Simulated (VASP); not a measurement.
InSb (zinc blende): the bulk modulus from VASP (plane waves, PAW) at several levels of theory. Static lattice, third-order Birch-Murnaghan fit over five volumes.

```json
[
 {"level": "LDA", "bulk modulus (GPa)": "46.6", "error against measurement": "+1.1 %"},
 {"level": "PBE", "bulk modulus (GPa)": "36.8", "error against measurement": "-20.3 %"},
 {"level": "PBEsol", "bulk modulus (GPa)": "42.8", "error against measurement": "-7.2 %"},
 {"level": "r2SCAN", "bulk modulus (GPa)": "43.3", "error against measurement": "-6.1 %"}
]
```

Measured: 46.1 GPa at 0 K (as given by Daniel Mejia-Rodriguez et al., Physical Review B (2018), arXiv:1807.09216; 0 K value with the zero-point phonon effect removed).

The cell of the LDA run:

```xyz
2
Lattice="0.0000 3.2277 3.2277 3.2277 0.0000 3.2277 3.2277 3.2277 0.0000" Properties=species:S:1:pos:R:3 pbc="T T T"
In     3.2277     3.2277     0.0000
Sb     1.6138     1.6138     1.6138
```

Only levels that ran to the end are used. Left out are those held back, those with too coarse a band path, GW runs whose mesh misses a band edge, hybrids' fits of cells that aren't cubic and levels without matching references; a question may draw on a part of the rest.

The compound is InSb in the zinc blende structure.
